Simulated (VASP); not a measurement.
# InAu3 (P-6m2) in VASP: relaxation of volume and atoms at fixed shape with PBEsol

Aim: the relaxation of volume and atoms at fixed shape of InAu3 with PBEsol.

Program: VASP 6.6.1. These are calculated values, not measurements. Logs are shortened: lines on timing, memory, paths and dates and some standing lists are left out, and cuts for length are marked.

### 1 The cell of the first run

The structure is hexagonal, space group P-6m2 (No. 187). The conventional cell has a = 3.161 Å, b = 3.161 Å, c = 9.058 Å, α = 90.00°, β = 90.00°, γ = 120.00°. Within 3.8 Å of In (site symmetry -6m2) lie 6 Au at 2.90 Å and 6 In at 3.16 Å. Au (site symmetry -6m2) has 12 Au at 2.92 to 3.16 Å within 3.8 Å. Au (site symmetry 3m) has 3 In at 2.90 Å and 9 Au at 2.92 to 3.16 Å within 3.8 Å.

### 2 Relaxation of volume and atoms at fixed shape, PBEsol

Contents of INCAR:

```
SYSTEM = InAu3
PREC = Accurate
ENCUT = 500
EDIFF = 1E-7
ISMEAR = 1
SIGMA = 0.1
LREAL = .False.
LASPH = .True.
NELM = 120
ALGO = Normal
ISIF = 8
LWAVE = .False.
LCHARG = .False.
GGA = PS
IBRION = 2
NSW = 80
EDIFFG = -0.03
GGA_COMPAT = .False.
NELMIN = 4
```

Contents of KPOINTS:

```
Automatic mesh
0
Gamma
  6 6 2
  0 0 0
```

Contents of POSCAR:

```
InAu3
1.0
    3.1605898000      0.0000000000      0.0000000000
   -1.5802949000      2.7371510600      0.0000000000
    0.0000000000      0.0000000000      9.0575750000
In Au
1 3
Direct
    0.6666666700      0.3333333300      0.0000000000
    0.6666666700      0.3333333300      0.5000000000
    0.3333333300      0.6666666700      0.2483950000
    0.3333333300      0.6666666700      0.7516050000
```

Potentials or basis: VASP PAW PBE potentials, release 64 (In_d, Au).

Run with:

```bash
$ cat potpaw_PBE.64/In_d/POTCAR potpaw_PBE.64/Au/POTCAR > POTCAR
$ mpirun -np 1 vasp_std > vasp.out
```

OUTCAR:

```text
SYSTEM = InAu3
   PREC = Accurate
   ENCUT = 500
   EDIFF = 1E-7
   ISMEAR = 1
   LREAL = .False.
   LASPH = .True.
   NELM = 120
   ISIF = 8
   GGA = PS
   IBRION = 2
   NSW = 80
   EDIFFG = -0.03
   NELMIN = 4

 ion  position               nearest neighbor table
   1  0.667  0.333  0.000-   3 2.90   4 2.90   3 2.90   4 2.90   3 2.90   4 2.90
   2  0.667  0.333  0.500-   3 2.92   4 2.92   3 2.92   4 2.92   3 2.92   4 2.92
   3  0.333  0.667  0.248-   1 2.90   1 2.90   1 2.90   2 2.92   2 2.92   2 2.92
   4  0.333  0.667  0.752-   1 2.90   1 2.90   1 2.90   2 2.92   2 2.92   2 2.92

  LATTYP: Found a hexagonal cell.
 ALAT       =     3.1605898000
 C/A-ratio  =     2.8657863162

  Lattice vectors:

 A1 = (   3.1605898000,   0.0000000000,   0.0000000000)
 A2 = (  -1.5802949000,   2.7371510600,   0.0000000000)
 A3 = (   0.0000000000,   0.0000000000,   9.0575750000)

Analysis of symmetry for initial positions (statically):
=====================================================================
 Subroutine PRICEL returns:
 Original cell was already a primitive cell.

 Routine SETGRP: Setting up the symmetry group for a
 hexagonal supercell.

 Subroutine GETGRP returns: Found 12 space group operations
 (whereof 12 operations were pure point group operations)
 out of a pool of 24 trial point group operations.

The static configuration has the point symmetry D_3h.

Analysis of symmetry for dynamics (positions and initial velocities):
=====================================================================
 Subroutine PRICEL returns:
 Original cell was already a primitive cell.

 Routine SETGRP: Setting up the symmetry group for a
 hexagonal supercell.

 Subroutine GETGRP returns: Found 12 space group operations
 (whereof 12 operations were pure point group operations)
 out of a pool of 24 trial point group operations.

The dynamic configuration has the point symmetry D_3h.

 Subroutine INISYM returns: Found 12 space group operations
 (whereof 12 operations are pure point group operations),
 and found     1 'primitive' translations

----------------------------------------------------------------------------------------

                                     Primitive cell

  volume of cell :      78.3572

  direct lattice vectors                    reciprocal lattice vectors
     3.160589800  0.000000000  0.000000000     0.316396642  0.182671686  0.000000000
[... 82 lines left out ...]
   NSW    =     80    number of steps for IOM
   IBRION =      2    ionic relax: 0-MD 1-quasi-New 2-CG
   NFREE  =      1    steps in history (QN), initial steepest desc. (CG)
   ISIF   =      8    stress and relaxation
   ISYM   =      2    0-nonsym 1-usesym 2-fastsym
   POTIM  = 0.5000    time-step for ionic-motion
   TEBEG  =    0.0;   TEEND  =   0.0 temperature during run
   PSTRESS=    0.0 pullay stress
   NELECT =      46.0000    total number of electrons
   NUPDOWN=      -1.0000    fix difference up-down
   EMIN   =  10.00;   EMAX   =-10.00  energy-range for DOS
   EFERMI =   0.00;   METHOD = LEGACY
   ISMEAR =     1;   SIGMA  =   0.10  broadening in eV -4-tet -1-fermi 0-gaus
   EFERMI_NEDOS =   21; number of points for ismear=-14 and -15
   IALGO  =     38    algorithm
   IMIX   =      4    mixing-type and parameters
     AMIX     =   0.40;   BMIX     =  1.00
     AMIX_MAG =   1.60;   BMIX_MAG =  1.00
  volume/ion in A,a.u.               =      19.59       132.20
  Fermi-wavevector in a.u.,A,eV,Ry     =   1.370780  2.590399 25.565870  1.879038
  Thomas-Fermi vector in A             =   2.496536
   LORBIT       =      0    0 simple, 1 ext, 2 COOP (PROOUT), +10 PAW based schemes
   GGA     = PS    functional components
   LHFCALC =     F    Hartree Fock is set to
   AEXX    =    0.0000 exact exchange contribution
   IVDW    =     0    specifies the selected vdW correction
   LEPSILON=     F    determine dielectric tensor
   LRPA    =     F    only Hartree local field effects (RPA)
 conjugate gradient relaxation of ions
 non-spin polarized calculation
 Methfessel and Paxton  Order N= 1 SIGMA  =   0.10
  energy-cutoff  :      500.00
  volume of cell :       78.36
 maximum number of plane-waves:      2004
 NGX is ok and might be reduce to    24
   NGX = 11   NGY = 11   NGZ = 33

--------------------------------------- Ionic step        1  -------------------------------------------

 number of electron      46.0000002 magnetization

 Free energy of the ion-electron system (eV)
  ---------------------------------------------------
  ext. energy  EPLUGINS =         0.00000000
  ---------------------------------------------------
  free energy    TOTEN  =       -14.47603633 eV

  energy without entropy =      -14.46857729  energy(sigma->0) =      -14.47354999

------------------------ aborting loop because EDIFF is reached ----------------------------------------

  FORCE on cell =-STRESS in cart. coord.  units (eV):
  Direction    XX          YY          ZZ          XY          YZ          ZX
  --------------------------------------------------------------------------------------
  -------------------------------------------------------------------------------------
  Total       -3.1948146     -3.1948146     -4.2640132      0.0000000      0.0000000      0.0000000
  in kB      -65.3246962    -65.3246963    -87.1867093      0.0000000      0.0000000      0.0000000
  external PRESSURE =     -72.6120339 kB  Pullay stress =       0.0000000 kB
[... 25 lines left out ...]
--------------------------------------- Ionic step        2  -------------------------------------------

 number of electron      46.0000005 magnetization

 E-fermi :  10.3213     XC(G=0): -12.7635

 val. band max:       10.1956656671   @ k =   0.3333   0.0000   0.5000
 cond. band min:      10.3295882702   @ k =   0.1667   0.1667   0.5000
 fundamental gap:      0.1339226031
 Fermi energy:        10.3213107558

 k-point     1 :       0.0000    0.0000    0.0000
  band No.  band energies     occupation
      1      -5.0254      2.00000
      2      -4.9330      2.00000
      3      -4.9330      2.00000
      4      -4.4985      2.00000
      5      -4.4985      2.00000
      6      -0.9819      2.00000
[... 522 lines left out ...]
--------------------------------------- Ionic step        5  -------------------------------------------

 number of electron      46.0000000 magnetization

 Free energy of the ion-electron system (eV)
  ---------------------------------------------------
  ext. energy  EPLUGINS =         0.00000000
  ---------------------------------------------------
  free energy    TOTEN  =       -14.60098207 eV

  energy without entropy =      -14.59552109  energy(sigma->0) =      -14.59916174

 E-fermi :   9.2327     XC(G=0): -12.3956

 val. band max:        9.2233410662   @ k =   0.1667   0.1667   0.5000
 cond. band min:       9.2644736122   @ k =   0.3333   0.1667   0.5000
 fundamental gap:      0.0411325460
 Fermi energy:         9.2326817699

 k-point     1 :       0.0000    0.0000    0.0000
  band No.  band energies     occupation
      1      -5.8544      2.00000
      2      -5.8073      2.00000
      3      -5.8073      2.00000
      4      -5.4195      2.00000
      5      -5.4195      2.00000
      6      -1.4099      2.00000
[... 440 lines left out ...]
  FREE ENERGIE OF THE ION-ELECTRON SYSTEM (eV)
  ---------------------------------------------------
  free  energy   TOTEN  =       -14.6009820659 eV

  energy  without entropy=      -14.5955210868  energy(sigma->0) =      -14.59916174

 reached required accuracy - stopping structural energy minimisation
```

CONTCAR:

```text
InAu3
   1.00000000000000
     3.0902422157186811    0.0000000000000000    0.0000000000000000
    -1.5451211078593405    2.6762282648672526    0.0000000000000000
     0.0000000000000000    0.0000000000000000    8.8559738555880099
  In              Au
     1     3
Direct
     0.6666666699999979    0.3333333300000021    0.0000000000000000
     0.6666666699999979    0.3333333300000021    0.5000000000000000
     0.3333333300000021    0.6666666699999979    0.2488602056589139
     0.3333333300000021    0.6666666699999979    0.7511397943410862

  0.00000000E+00  0.00000000E+00  0.00000000E+00
  0.00000000E+00  0.00000000E+00  0.00000000E+00
  0.00000000E+00  0.00000000E+00  0.00000000E+00
  0.00000000E+00  0.00000000E+00  0.00000000E+00
```

Wall time 2 min (1 thread of Intel Xeon (Emerald Rapids), shared host); peak memory 0.21 GiB.

What came out:

```yaml
Free_energy: -14.6010 eV
Relaxed_volume: 18.31 Å³/atom
Relaxed_cell: a = 3.090 Å, b = 3.090 Å, c = 8.856 Å, α = 90.00°, β = 90.00°, γ = 120.00°
Space_group_after_relaxing_to_0.1_Å: P-6m2 (No. 187)
Energy_gained_by_relaxing: 31.2 meV/atom
Ionic_steps: 5
Pressure_after_relaxing: 0.1 GPa
Largest_force_after_relaxing: 0.029 eV/Å
Band_gap_on_the_k_mesh: zero (bands 23 and 24 overlap by 2.78 eV)
```

Forces on the atoms (eV/Å):
```
In   0.000  0.000  0.000
Au   0.000  0.000  0.000
Au   0.000  0.000  0.029
Au   0.000  0.000 -0.029
```

Step by step:
```
step  energy change (eV)  largest force (eV/Å)  pressure (GPa)  volume (Å³)
   1              0.0000                0.0938           -7.26        78.36
   2              0.0127                0.0243           10.41        68.71
   3             -0.1248                0.0442           -0.10        73.34
   4             -0.1248                0.0430            0.08        73.24
   5             -0.1249                0.0288            0.08        73.24
```

Final structure:
```
CELL_PARAMETERS angstrom
3.09024 0.00000 0.00000
-1.54512 2.67623 0.00000
0.00000 0.00000 8.85597
ATOMIC_POSITIONS crystal
In 0.66667 0.33333 0.00000
Au 0.66667 0.33333 0.50000
Au 0.33333 0.66667 0.24886
Au 0.33333 0.66667 0.75114
```

Caveat: the k points lie up to 0.39 Å⁻¹ apart in the final cell, too coarse for converged energies and pressures of a metal; the PAW data sets were made with another functional, which shifts forces and pressure a little; spin-orbit coupling is left out, which moves the levels of the heavy elements.

The gap in the log of VASP goes by the Fermi energy; the results here count the filled bands.